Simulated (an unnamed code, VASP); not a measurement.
# SnGe7 (Ge0.86Sn0.14, diamond) in two plane-wave programs

Wanted: the spread between two codes on one cell, functional and k mesh. The cell is invented: As first built, before any earlier steps moved the atoms or strained the cell (in the runner's words): 1x1x1 conventional cells of the Ge type (8 atoms: 7 Ge, 1 Sn); Ge/Sn share their sites, the best of 600 random draws by like-pair counts in two shells; start lattice by linear mixing of the end members' cells; atoms moved at random by 0.02 A. It may not be a known or stable phase. The cell is taken from a series of runs on this material, whose earlier steps may have relaxed, scaled, displaced or heated it; both programs get it as it stands.

Calculated with the unnamed code; plane waves, with VASP 6.6.1 beside it; HSE06.

In doubt: the hybrid run may have settled on a false gap or state (step 3), so the values of those runs are not to be relied on.

## (1) Set-up

It takes space group Cm (No. 8, monoclinic). The conventional cell has a = 8.307 Å, b = 8.332 Å, c = 5.897 Å, α = 90.00°, β = 90.60°, γ = 90.00°. Nearest to Ge lie 4 Ge at 2.52 Å. Nearest to Ge lie 3 Ge at 2.52 Å and 1 Sn at 2.63 Å. Nearest to Ge lie 3 Ge at 2.52 Å and 1 Sn at 2.64 Å. Sn has 4 Ge at 2.63 to 2.64 Å nearest. It derives from Ge. Farther neighbours are not listed. That group holds within 0.01 Å; judged at 0.001 Å it is P1 (No. 1).

As a file:

```
Ge Sn
1.0
     5.89734    0.02314    0.02080
     0.02314    5.88524   -0.00881
     0.02080   -0.00881    5.88043
Ge Sn
7 1
Direct
  0.00112 0.00089 0.50084
  0.25942 0.75697 0.25660
  0.26086 0.23980 0.73949
  0.50114 0.00086 0.00155
  0.74302 0.75751 0.74037
  0.50114 0.50146 0.50082
  0.74313 0.24080 0.25702
  0.00152 0.50023 0.00010
```

## (2) VASP: single point, HSE06

A single point takes one fixed geometry, so differences don't come from the geometry; what else differs is listed under the comparison.

Lines of VASP's logs that name or quote its potential files are left out.

The run reads the wave functions of an earlier VASP run, which isn't shown here.

Contents of INCAR:

```
SYSTEM = SnGe7
PREC = Accurate
ENCUT = 410
EDIFF = 1E-06
NELM = 100
ISMEAR = -1
SIGMA = 0.01
LREAL = .FALSE.
ALGO = Normal
LHFCALC = .TRUE.
AEXX = 0.25
GGA = PE
HFSCREEN = 0.208
LASPH = .TRUE.
NBANDS = 69
PRECFOCK = Fast
LORBIT = 11
LWAVE = .FALSE.
LCHARG = .FALSE.
NCORE = 8
ISIF = 2
```

Contents of POSCAR:

```
SnGe7
1.0
    5.8973400000      0.0231400000      0.0208000000
    0.0231400000      5.8852400000     -0.0088100000
    0.0208000000     -0.0088100000      5.8804300000
Ge Sn
7 1
Direct
    0.0011200000      0.0008900000      0.5008400000
    0.2594200000      0.7569700000      0.2566000000
    0.2608600000      0.2398000000      0.7394900000
    0.5011400000      0.0008600000      0.0015500000
    0.7430200000      0.7575100000      0.7403700000
    0.5011400000      0.5014600000      0.5008200000
    0.7431300000      0.2408000000      0.2570200000
    0.0015200000      0.5002300000      0.0001000000
```

Contents of KPOINTS:

```
Automatic mesh
0
Gamma
2 2 2
0 0 0
```

PAW data sets: Ge_d and Sn_d (PBE family, release 64).

Started as:

```
mpirun -np 8 vasp_std
```

Numbers of over 12 decimals in the logs are rounded to 6 here.

The program printed:

```text
[banner, memory and clock lines left out]
running    8 mpi-ranks, on    1 nodes
 distrk:  each k-point on    8 cores,    1 groups
 distr:  one band on    8 cores,    1 groups

 POSCAR found type information on POSCAR GeSn
 POSCAR found :  2 types and       8 ions
|                                                                             |
|           W    W    AA    RRRRR   N    N  II  N    N   GGGG   !!!           |
|           W    W   A  A   R    R  NN   N  II  NN   N  G    G  !!!           |
|           W    W  A    A  R    R  N N  N  II  N N  N  G       !!!           |
|           W WW W  AAAAAA  RRRRR   N  N N  II  N  N N  G  GGG   !            |
|           WW  WW  A    A  R   R   N   NN  II  N   NN  G    G                |
|           W    W  A    A  R    R  N    N  II  N    N   GGGG   !!!           |
|                                                                             |
|     For optimal performance we recommend to set                             |
|       NCORE = 2 up to number-of-cores-per-socket                            |
|     NCORE specifies how many cores store one orbital (NPAR=cpu/NCORE).      |
|     This setting can greatly improve the performance of VASP for DFT.       |
|     The default, NCORE=1 might be grossly inefficient on modern             |
|     multi-core architectures or massively parallel machines. Do your        |
|     Unfortunately you need to use the default for GW and RPA                |
|     calculations (for HF NCORE is supported but not extensively tested      |
|     yet).                                                                   |
|                                                                             |

 LDA part: xc-table for (Slater+PW92), standard interpolation
 found WAVECAR, reading the header
 POSCAR, INCAR and KPOINTS ok, starting setup
 FFT: planning ... GRIDC
 FFT: planning ... GRID_SOFT
 FFT: planning ... GRID
 reading WAVECAR
 the WAVECAR file was read successfully
 initial charge from wavefunction
 entering main loop
       N       E                     dE             d eps       ncg     rms          rms(c)
DAV:   1    -0.405793809436E+02   -0.40579E+02   -0.35351E+00  1346   0.191E+01    0.185E+00
DAV:   2    -0.406151684605E+02   -0.35788E-01   -0.20799E-01  1271   0.512E+00    0.134E+00
DAV:   3    -0.406099817145E+02    0.51867E-02   -0.77136E-02  1283   0.296E+00    0.911E-01
DAV:   4    -0.406171552374E+02   -0.71735E-02   -0.71120E-03  1212   0.195E+00    0.667E-01
DAV:   5    -0.406352749272E+02   -0.18120E-01   -0.39328E-03  1379   0.223E+00    0.443E-01
DAV:   6    -0.406342594087E+02    0.10155E-02   -0.31211E-03  1464   0.110E+00    0.272E-01
DAV:   7    -0.406340143061E+02    0.24510E-03   -0.25487E-03  1288   0.448E-01    0.164E-01
DAV:   8    -0.406339388540E+02    0.75452E-04   -0.37225E-04  1328   0.163E-01    0.974E-02
DAV:   9    -0.406339253831E+02    0.13471E-04   -0.92794E-05  1232   0.180E-01    0.581E-02
DAV:  10    -0.406339300375E+02   -0.46544E-05   -0.58430E-05  1256   0.647E-02    0.348E-02
DAV:  11    -0.406339335566E+02   -0.35191E-05   -0.11180E-05  1232   0.518E-02    0.211E-02
DAV:  12    -0.406339357404E+02   -0.21838E-05   -0.48136E-06  1184   0.285E-02    0.129E-02
DAV:  13    -0.406339370130E+02   -0.12726E-05   -0.28686E-06   992   0.153E-02    0.802E-03
DAV:  14    -0.406339376301E+02   -0.61707E-06   -0.92300E-07   792   0.146E-02
   1 F= -.40633938E+02 E0= -.40633937E+02  d E =-.150739E-05
```

Parts of OUTCAR (step 2):

```text
ion  position               nearest neighbor table
   1  0.001  0.001  0.501-   3 2.52   2 2.52   5 2.52   7 2.52
   2  0.259  0.757  0.257-   4 2.52   6 2.52   1 2.52   8 2.63
   3  0.261  0.240  0.739-   1 2.52   6 2.52   4 2.52   8 2.64
   4  0.501  0.001  0.002-   7 2.52   2 2.52   5 2.52   3 2.52
   5  0.743  0.758  0.740-   6 2.52   1 2.52   4 2.52   8 2.64
   6  0.501  0.501  0.501-   5 2.52   2 2.52   3 2.52   7 2.52
   7  0.743  0.241  0.257-   4 2.52   6 2.52   1 2.52   8 2.64
   8  0.002  0.500  0.000-   2 2.63   3 2.64   7 2.64   5 2.64

  LATTYP: Found a triclinic cell.
 ALAT       =     5.8974220788
 B/A-ratio  =     1.4182942950
 C/A-ratio  =     1.7188583756
 COS(alpha) =     0.0000156242
 COS(beta)  =     0.5731292869
 COS(gamma) =     0.7105958697

 Subroutine GETGRP returns: Found  1 space group operations
 (whereof  1 operations were pure point group operations)

The static configuration has the point symmetry C_1 .

 Found      8 irreducible k-points:

   k-points           NKPTS =      8   k-points in BZ     NKDIM =      8   number of bands    NBANDS=     69

   dimension x,y,z NGX =    40 NGY =   40 NGZ =   40
   dimension x,y,z NGXF=    80 NGYF=   80 NGZF=   80

   ENCUT  =  410.0 eV  30.13 Ry    5.49 a.u.   9.74  9.72  9.71*2*pi/ulx,y,z

   NELECT =     112.0000    total number of electrons

 k-points in reciprocal lattice and weights: Automatic mesh
   0.00000000  0.00000000  0.00000000       0.125
   0.50000000 -0.00000000 -0.00000000       0.125
  -0.00000000  0.50000000 -0.00000000       0.125
   0.50000000  0.50000000 -0.00000000       0.125
   0.00000000  0.00000000  0.50000000       0.125
   0.50000000 -0.00000000  0.50000000       0.125
   0.00000000  0.50000000  0.50000000       0.125
   0.50000000  0.50000000  0.50000000       0.125

  exchange ACFDT corr.  =         0.00000000  see jH, gK, PRB 81, 115126

 average (electrostatic) potential at core
       1 -67.7015       2 -67.6060       3 -67.6254       4 -67.7050       5 -67.6052
       6 -67.7039       7 -67.6046       8 -96.3006

 E-fermi :   4.4107

 k-point     1 :       0.0000    0.0000    0.0000
  band No.  band energies     occupation
    ...
     52       1.3028      2.00000
     53       1.3377      2.00000
     54       4.0454      2.00000
     55       4.2212      2.00000
     56       4.3051      1.99995
     57       4.5166      0.00005
     58       5.5206      0.00000
     59       5.5322      0.00000
     60       5.5618      0.00000
     61       5.7384      0.00000
    ...

 k-point     2 :       0.5000   -0.0000   -0.0000
  band No.  band energies     occupation
    ...
     52       0.5306      2.00000
     53       2.1157      2.00000
     54       2.1601      2.00000
     55       2.5152      2.00000
     56       2.5601      2.00000
     57       5.8339      0.00000
     58       5.8953      0.00000
     59       7.2005      0.00000
     60       7.6180      0.00000
     61       8.8830      0.00000
    ...

 k-point     3 :      -0.0000    0.5000   -0.0000
  band No.  band energies     occupation
    ...
     52       0.5274      2.00000
     53       2.0764      2.00000
     54       2.1890      2.00000
     55       2.4673      2.00000
     56       2.5895      2.00000
     57       5.8141      0.00000
     58       5.8787      0.00000
     59       7.2045      0.00000
     60       7.6186      0.00000
     61       8.9207      0.00000
    ...

  Total       -2.6216620     -2.1512732     -1.9821814     -0.2175638      0.1896380     -0.2134935
  in kB      -20.5812127    -16.8884515    -15.5610059     -1.7079728      1.4887426     -1.6760190
  external PRESSURE =     -17.6768901 kB  Pullay stress =       0.0000000 kB

  energy-cutoff  :      410.00
  volume of cell :      204.09
      direct lattice vectors                 reciprocal lattice vectors
     5.897340000  0.023140000  0.020800000     0.169572713 -0.000667637 -0.000600805
     0.023140000  5.885240000 -0.008810000    -0.000667637  0.169919615  0.000256933
     0.020800000 -0.008810000  5.880430000    -0.000600805  0.000256933  0.170058101

 POSITION                                       TOTAL-FORCE (eV/Angst)
 -----------------------------------------------------------------------------------
      0.01704      0.00085      2.94517        -0.185416      0.097850      0.098660
      1.55274      4.45869      1.50765         0.181854     -0.069474     -0.066280
      1.55931      1.41080      4.35183         0.194622     -0.156420     -0.161565
      2.95545      0.01664      0.01953        -0.144407      0.098589      0.124158
      4.41477      4.46880      4.36248         0.132785     -0.074069     -0.144579
      2.97741      2.95840      2.95104        -0.144497      0.123956      0.099353
      4.39341      1.43210      1.52472         0.132355     -0.140267     -0.070251
      0.02054      2.94401     -0.00379        -0.167296      0.119835      0.120504
 -----------------------------------------------------------------------------------
    total drift:                                0.000886     -0.002058     -0.001709

  FREE ENERGIE OF THE ION-ELECTRON SYSTEM (eV)
  ---------------------------------------------------
  free  energy   TOTEN  =       -40.6339376301 eV

  energy  without entropy=      -40.6339361227  energy(sigma->0) =      -40.63393688

 total charge
# of ion       s       p       d       tot
------------------------------------------
    1        1.126   1.201  10.015  12.342
    2        1.123   1.230  10.010  12.363
    3        1.125   1.225  10.010  12.361
    4        1.126   1.202  10.015  12.343
    5        1.123   1.228  10.010  12.362
    6        1.126   1.201  10.015  12.343
    7        1.123   1.228  10.010  12.362
    8        1.141   1.325   9.992  12.458
--------------------------------------------------
tot          9.014   9.840  80.079  98.933

[... 3 further parts left out ...]
```

The run ends at a pressure of -1.77 GPa, with forces up to 0.30 eV/Å.

[end of part 1 of 2]

[Lines on the potential files, build, host, timing and source positions are cut from VASP's logs without a mark.]

[Logs are printed without paths, hosts, clocks, repeated set-up lines and the standing remarks that a program may print on its own settings, such as how far it seeks lower states.]

[Hosts, paths, dates, database ids (printed as entryN), source tags and the programs' standing remarks are cut or masked in the printed files.]

[VASP runs that did not converge can be left out without a line of their own.]
